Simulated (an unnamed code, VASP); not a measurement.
# EuO: VASP beside the unnamed code, part 2 of 2

One calculation is typed for both programs; each brings its own data sets and cutoff. How far apart do they land? The cell is taken from a series of VASP runs on this material, whose earlier steps may have relaxed, scaled or displaced it; both programs get it as it stands.

VASP 6.6.1 and the unnamed code.

So far: The starting structure; VASP: single point, PBE, DFT+U.

### Step 3. The unnamed code: single point, PBE, DFT+U

Level of this step: the unnamed code beside VASP: Kohn-Sham DFT, plane waves, PBE, DFT+U (unnamed code).

The unnamed code runs on its default PAW (the set named soft_2) files.

The same cell, functional, mesh and smearing now go to the unnamed code, which takes its cutoff from its data sets.

Input file input.yaml:

```yaml
crystal:
  lattice:
    - [0.0, 2.57195, 2.57195]
    - [5.1439, 0.0, 5.1439]
    - [5.1439, 2.57195, 2.57195]
  atoms:
    - { symbol: Eu, position: [0.0, 0.0, 0.0], spin: 7.0 }
    - { symbol: Eu, position: [0.0, 0.5, 0.0], spin: -7.0 }
    - { symbol: O, position: [0.5, 0.0, 0.5] }
    - { symbol: O, position: [0.5, 0.5, 0.5] }
hamiltonian:
  xc: pbe
  pseudopotentials: { kind: paw }
  hubbard: { sites: [{ species: Eu, l: f, u_eff: 6.0 }] }
magnetization:
  spin_polarized: true
kpoints:
  mp_grid: { grid: [10, 5, 10] }
scf:
  occupations: { method: fermi_dirac, width: 0.1 }
  n_extra_bands: 14
output:
  forces: true
  stress: true
  eigenvalues: true
  write_density: true
  write_potential: true
  elf: true
  volumetric_format: npy
```

Run with:

```sh
$ dft run input.yaml --threads 2 --pin off --max-ram 4608MiB --backend cpu --events-out ev --progress --plain --runs-dir out
```

Numbers of over 12 decimals in the logs are rounded to 6 here.

The program printed:

```text
Eu: projections on atomic orbitals take those of the free atom [Kr 4d10] 4f7 5s2 5p6 5d0 6s2, of charge +0.00 (hamiltonian.pseudopotentials.projection_atoms); the dataset's partial waves leave at most 1.0e-3 of an orbital's norm unspanned inside its sphere
O: projections on atomic orbitals take those of the free atom [He] 2s2 2p4, of charge +0.00 (hamiltonian.pseudopotentials.projection_atoms); the dataset's partial waves leave at most 1.9e-8 of an orbital's norm unspanned inside its sphere
scf.n_extra_bands = 14 over 23 filled bands (N_el = 46.0): the run solves 37 bands
Engine: dft, aarch64-unknown-linux-gnu
Pseudopotentials: kind: paw
Pseudopotential: Eu, paw, valence charge 17, recommended cutoff 420 eV (normal), Eu.paw
Pseudopotential: O, paw, valence charge 6, recommended cutoff 420 eV (normal), O.paw
Functional definition: PBE
  parameter kappa = 0.804
  parameter beta = 0.066725
  exchange = pbe_x(kappa = kappa, mu = beta*pi^2/3)
  correlation = pbe_c(beta = beta)
Crystal: 4 atoms, lattice volume = 68.053 Å³
Basis set: ecut = 420 eV, 1297 PW (Γ), exchange–correlation on 50×100×90 points (8 copies of the dense FFT grid, shifted against one another)
Bands: 39, of which v1, the nominal top of the filled ones, is band 23 counted from 1 (22 counted from 0)
Symmetry: 16 space group operations
Space group: P4/mmm (ITA 123), of the structure as read, at distance tolerance 4.1e-5 Å
Magnetic group: BNS 123.350 (UNI 1010), of the structure as read, at distance tolerance 4.1e-5 Å
k-points: 63 of 500
Non-local potential: Eu, projectors of the file, l = 0: 3, l = 1: 2, l = 2: 2, l = 3: 3
Non-local potential: O, projectors of the file, l = 0: 2, l = 1: 2, l = 2: 1
PAW form: soft (Blöchl's): semilocal exchange-correlation on the pseudo side does not see the compensation charge
PAW one-centre angular grid: Eu, 590 points (default); XC on 64 Gauss nodes
PAW one-centre angular grid: O, 110 points (default); XC on 64 Gauss nodes
Initial density: superposition of atomic densities (chi_scale 0.1, normalization cell)
Starting magnetic order: antiferromagnet; a translation exchanges its spin sublattices: spin-degenerate at every k-point
Initial wavefunctions: pseudopotential atomic-orbital guess
Functional: x = pbe(κ = 0.804, μ = 0.219515), c = pbe(β = 0.066725)
SCF iter   1: F=—  HF=-18672.220185 eV  |F-HF|=—  |Δ(HF+E_count)|=         —  Δρ=7.50e-2 (↑7.50e-2 ↓7.50e-2)  dr2=1.26e1  dr2_m=8.71e-1  M=-0.000 μB ∫|m|=13.612 μB  β_m=0.30  ethr=3.10e-3  ⟨swp⟩=5.0  Hψ=19152  notcnv=0  defer=27
preconditioner: auto → Kerker (q_TF=auto, 2.556 Å⁻¹)  [metal: Δε(μ)=0.136 eV  Ē_g=15.739 eV  σ=0.100 eV  W_gap=0.32  n_scr=20 (ndim 8)  ℏωp=29.2 eV  f_vac=0.000  D(μ)=0.67/eV (n_scr^D=2)]
spin=Collinear: Kerker preconditioning applied to the charge; magnetization (m = ρ↑ − ρ↓) channel mixes plain (no charge-response kernel on spin).
SCF iter   2: F=—  HF=-18671.253588 eV  |F-HF|=—  |Δ(HF+E_count)|=   9.67e-1  Δρ=4.15e-2 (↑4.15e-2 ↓4.15e-2)  dr2=3.45e0  dr2_m=4.22e-1  M=0.000 μB ∫|m|=13.733 μB  β_m=0.45  ethr=3.10e-3  ⟨swp⟩=2.7  Hψ=10975  notcnv=0
SCF iter   3: F=—  HF=-18672.393355 eV  |F-HF|=—  |Δ(HF+E_count)|=    1.14e0  Δρ=2.09e-2 (↑2.09e-2 ↓2.09e-2)  dr2=7.06e-1  dr2_m=7.97e-2  M=0.000 μB ∫|m|=13.959 μB  β_m=0.72  ethr=3.10e-3  ⟨swp⟩=4.0  Hψ=13092  notcnv=0
SCF iter   4: F=—  HF=-18672.991599 eV  |F-HF|=—  |Δ(HF+E_count)|=   5.98e-1  Δρ=7.30e-3 (↑7.16e-3 ↓7.30e-3)  dr2=7.60e-2  dr2_m=1.19e-2  M=0.000 μB ∫|m|=14.081 μB  β_m=0.70  ethr=1.53e-3  ⟨swp⟩=4.1  Hψ=13666  notcnv=0  defer=1
SCF iter   5: F=—  HF=-18673.021017 eV  |F-HF|=—  |Δ(HF+E_count)|=   2.94e-2  Δρ=2.65e-3 (↑2.65e-3 ↓2.62e-3)  dr2=1.38e-2  dr2_m=1.07e-3  M=-0.000 μB ∫|m|=14.071 μB  β_m=0.69  ethr=1.65e-4  ⟨swp⟩=3.6  Hψ=10250  notcnv=0  defer=3
SCF iter   6: F=—  HF=-18673.054146 eV  |F-HF|=—  |Δ(HF+E_count)|=   3.31e-2  Δρ=2.67e-3 (↑2.64e-3 ↓2.67e-3)  dr2=9.52e-3  dr2_m=1.58e-3  M=0.000 μB ∫|m|=14.051 μB  β_m=0.85  ethr=3.01e-5  ⟨swp⟩=2.7  Hψ=10273  notcnv=0
SCF iter   7: F=—  HF=-18673.064541 eV  |F-HF|=—  |Δ(HF+E_count)|=   1.04e-2  Δρ=9.09e-4 (↑8.98e-4 ↓9.09e-4)  dr2=2.37e-3  dr2_m=1.00e-4  M=-0.000 μB ∫|m|=14.050 μB  β_m=0.89  ethr=2.07e-5  ⟨swp⟩=3.0  Hψ=9416  notcnv=0
SCF iter   8: F=—  HF=-18673.068446 eV  |F-HF|=—  |Δ(HF+E_count)|=   3.90e-3  Δρ=5.11e-4 (↑5.11e-4 ↓4.99e-4)  dr2=2.89e-4  dr2_m=8.07e-5  M=-0.000 μB ∫|m|=14.043 μB  β_m=0.87  ethr=5.15e-6  ⟨swp⟩=2.0  Hψ=7788  notcnv=0
SCF iter   9: F=—  HF=-18673.068903 eV  |F-HF|=—  |Δ(HF+E_count)|=   4.57e-4  Δρ=1.45e-4 (↑9.87e-5 ↓1.45e-4)  dr2=2.39e-5  dr2_m=4.83e-6  M=0.000 μB ∫|m|=14.041 μB  β_m=0.94  ethr=6.27e-7  ⟨swp⟩=2.0  Hψ=7724  notcnv=0
Bands: 37, of which v1, the nominal top of the filled ones, is band 23 counted from 1 (22 counted from 0)
Initial density: handed on by an earlier stage of this run
iter 1 solved again at ethr=6.19e-8 eV; its pass at ethr=2.17e-6 eV (dr2=2.85e-5 eV) is discarded
SCF iter   1: F=—  HF=-18673.068944 eV  |F-HF|=—  |Δ(HF+E_count)|=         —  Δρ=2.73e-4 (↑2.22e-4 ↓2.73e-4)  dr2=7.58e-5  dr2_m=2.01e-5  M=0.000 μB ∫|m|=14.040 μB  ethr=6.19e-8  ⟨swp⟩=2.3  Hψ=33318  notcnv=0
iteration 1: the SCF starts in the orbital order of the open f shells that the search before it chose, by its bands or by converging an SCF in each of two, with that order's moments; no other order was found more than 0.2 meV higher (one found slightly lower counts as degenerate)
preconditioner: auto → Resta (q_TF=auto, 2.556 Å⁻¹)  ε∞=5.0  [insulator: Δε(μ)=0.846 eV  Ē_g=14.626 eV  σ=0.100 eV  W_gap=0.94  n_scr=20 (ndim 8)  ℏωp=29.2 eV  f_vac=0.000  D(μ)=0.01/eV (n_scr^D=0)  ε∞_Penn≈5.0]
spin=Collinear: Resta preconditioning applied to the charge; magnetization (m = ρ↑ − ρ↓) channel mixes plain (no charge-response kernel on spin).
SCF iter   2: F=—  HF=-18673.069079 eV  |F-HF|=—  |Δ(HF+E_count)|=   1.34e-4  Δρ=4.82e-4 (↑3.77e-4 ↓4.82e-4)  dr2=3.73e-4  dr2_m=3.05e-5  M=-0.000 μB ∫|m|=14.042 μB  β_m=0.30  ethr=6.19e-8  ⟨swp⟩=3.5  Hψ=11658  notcnv=0
SCF iter   3: F=—  HF=-18673.068958 eV  |F-HF|=—  |Δ(HF+E_count)|=   1.20e-4  Δρ=9.43e-5 (↑7.82e-5 ↓9.43e-5)  dr2=2.34e-5  dr2_m=3.91e-7  M=-0.000 μB ∫|m|=14.040 μB  β_m=0.33  ethr=6.19e-8  ⟨swp⟩=2.0  Hψ=7641  notcnv=0
SCF iter   4: F=—  HF=-18673.068952 eV  |F-HF|=—  |Δ(HF+E_count)|=   6.12e-6  Δρ=3.32e-5 (↑3.32e-5 ↓3.02e-5)  dr2=2.28e-6  dr2_m=1.76e-7  M=-0.000 μB ∫|m|=14.040 μB  β_m=0.64  ethr=5.09e-8  ⟨swp⟩=2.1  Hψ=5884  notcnv=0
SCF iter   5: F=—  HF=-18673.068951 eV  |F-HF|=—  |Δ(HF+E_count)|=   8.62e-7  Δρ=1.38e-5 (↑1.37e-5 ↓1.38e-5)  dr2=2.33e-7  dr2_m=2.45e-8  M=-0.000 μB ∫|m|=14.040 μB  β_m=0.75  ethr=4.95e-9  ⟨swp⟩=2.0  Hψ=7551  notcnv=0
SCF iter   6: F=—  HF=-18673.068951 eV  |F-HF|=—  |Δ(HF+E_count)|=   5.87e-8  Δρ=1.16e-5 (↑7.95e-6 ↓1.16e-5)  dr2=1.52e-7  dr2_m=1.57e-8  M=0.000 μB ∫|m|=14.040 μB  β_m=0.70  ethr=2.17e-10  ⟨swp⟩=12.2  Hψ=33554  notcnv=0
SCF iter   7: F=-18673.068951 eV  HF=-18673.068951 eV  |F-HF|=2.18e-11  |Δ(HF+E_count)|=   2.86e-8  Δρ=9.98e-7 (↑5.00e-7 ↓9.98e-7)  dr2=6.99e-10  dr2_m=1.51e-10  M=-0.000 μB ∫|m|=14.040 μB  ethr=2.17e-10  ⟨swp⟩=9.2  Hψ=27464  notcnv=0
SCF 1 converged in 7 iterations: F = -18673.068951 eV  dr2 = 6.99e-10
  greatest PAW one-centre occupation: 1.000 electrons in one spin orbital (limit 2), on the Eu atom at site 1 (counted from 0), in its partial waves of l = 0
SCF converged after 16 iterations (9 of them in the search for the orbital order of the open f shells)
Magnetization: -0.0000 μB (23.0000 up, 23.0000 down)
Absolute magnetization: 14.0416 μB (∫|ρ↑−ρ↓|, with the PAW one-centre terms)
Spin contamination: 7.0097 ħ² per cell (⟨S²⟩ above its minimum at these occupations)
Per-site moments (μB) at R_I (Å): [(6.740711, 1.060929), (-6.740713, 1.060929), (0.029548, 1.060929), (-0.029548, 1.060929)]
Free energy (F): -18673.068951 eV
Harris-Foulkes:  -18673.068951 eV  (|F-HF|=2.18e-11)
Internal energy: -18673.067945 eV  (E = F + TS)
E sigma→0 (E₀):  -18673.068448 eV
Entropy (-TS):   -0.001007 eV (-0.252 meV/atom)
Fermi energy:    13.063322 eV
--- Per-component energies (eV) ---
  E_band       = 108.655301
  E_kinetic    = 1055.818099
  E_local      = -3936.162331  (includes V_loc(G=0)·N_el)
  E_nonlocal   = 1054.685003
  E_hartree    = 1548.711096
  E_xc         = -504.809464
  E_vxc        = -597.791068  (∫ρ·V_xc dr)
  E_hubbard    = 0.398681  (on-site DFT+U / exact-exchange correction)
  E_vhub       = -41.054423  (the Hubbard potential's part of the band-sum identity)
  E_paw        = -13098.124013  (= ΣΔE_a)
  E_vpaw       = -524.266575  (= ΣTr[D̂ρ^β])
  E_aug_tail   = 0.004819  (compensation charges beyond the density's cutoff)
  E_ewald      = -4793.589835
  E_smearing   = -0.001007  (= −TS)
  E_closure    = 0.000000  (closes the sum)
  Σ components = -18673.068951   (vs F -18673.068951, Δ=0.00e0)
--- Forces (eV/Å), atoms counted from 1 ---
  atom   1  Eu     0.00000000     0.00000000    -0.00000000
  atom   2  Eu     0.00000000    -0.00000000    -0.00000000
  atom   3  O      0.00000000     0.00000000    -0.00000000
  atom   4  O      0.00000000    -0.00000000     0.00000000
  max |Σ_I F_I| component: 1.62e-29 eV/Å
--- Stress (GPa, compression-positive) ---
        2.253783       0.000000       0.000000
       -0.000000       1.990450      -0.000000
        0.000000       0.000000       1.990450
  P = ⅓ Tr σ = 2.0782 GPa (20.782 kbar)
--- Band table (eV; the first three rows and the last of 126) ---
  k-point 0 ↑: bands = [... 19 lower, 11.9867, 12.3018, 12.5366, 12.5366, 13.3536, 14.2932, 16.3659, 16.3659, ... 10 higher]
  k-point 1 ↑: bands = [... 19 lower, 11.9660, 12.2186, 12.3566, 12.4439, 13.7613, 14.8005, 16.3291, 16.5735, ... 10 higher]
  k-point 2 ↑: bands = [... 19 lower, 11.9221, 12.0667, 12.1210, 12.2458, 14.6928, 15.9527, 16.3219, 17.1451, ... 10 higher]
  k-point 62 ↓: bands = [... 19 lower, 11.8787, 11.9004, 11.9486, 12.0399, 15.3887, 15.3887, 17.4243, 17.4243, ... 10 higher]
Occupation matrices written to <dir>
```

Run time: 65 s. Hardware: 2 threads of Arm Neoverse N1, shared host; peak memory 0.64 GiB.

Reading the cycles: dr2 is the Hartree energy of the density residual (eV), the measure of convergence; HF is the Harris–Foulkes estimate of the energy, which meets the free energy F at convergence.

The run ends at a pressure of 2.08 GPa.

### Step 4. Comparison

Known differences besides the potentials themselves: U acts on the PAW sphere in VASP and on atomic orbitals in the unnamed code, so only states and trends compare; the cutoff is 420 eV in the unnamed code and 480 eV in VASP; site moments are counted in spheres of each program's own size. Total energies have different zeros and are not compared.

The two programs side by side:

```
                                        quantity  unnamed  VASP  difference
                                  pressure (GPa)    2.08   1.35       +0.73
pressure without the unnamed code's Pulay correction (GPa)    1.62   1.35       +0.27
                          gap on the k mesh (eV)   0.817  0.418      +0.399
                              moment on Eu1 (μB)    6.74   6.70       +0.04
                              moment on Eu2 (μB)   -6.74  -6.70       -0.04
```

A gap on the mesh is an upper bound, since the band edges may lie between its points. VASP's last cycles still show a density residual of 1e-02, so its state may not be settled. The unnamed code's pressure holds a Pulay correction of 0.46 GPa; VASP's holds none.

### Step 5. Summary of results

| Item | Value |
| --- | --- |
| difference in gap on the k mesh (single point, PBE, DFT+U) | 0.40 eV |
| difference in pressure (single point, PBE, DFT+U) | 0.73 GPa |

What this shows: The difference in gap on the k mesh is 0.40 eV (single point, PBE, DFT+U). How closely two codes agree says nothing of how well the functional describes the real material.

[Lines on the potential files, build, host, timing and source positions are cut from VASP's logs without a mark.]

[Logs are printed without paths, hosts, clocks, repeated set-up lines and the standing remarks that a program may print on its own settings, such as how far it seeks lower states.]

[Hosts, paths, dates, database ids (printed as entryN), source tags and the programs' standing remarks are cut or masked in the printed files.]
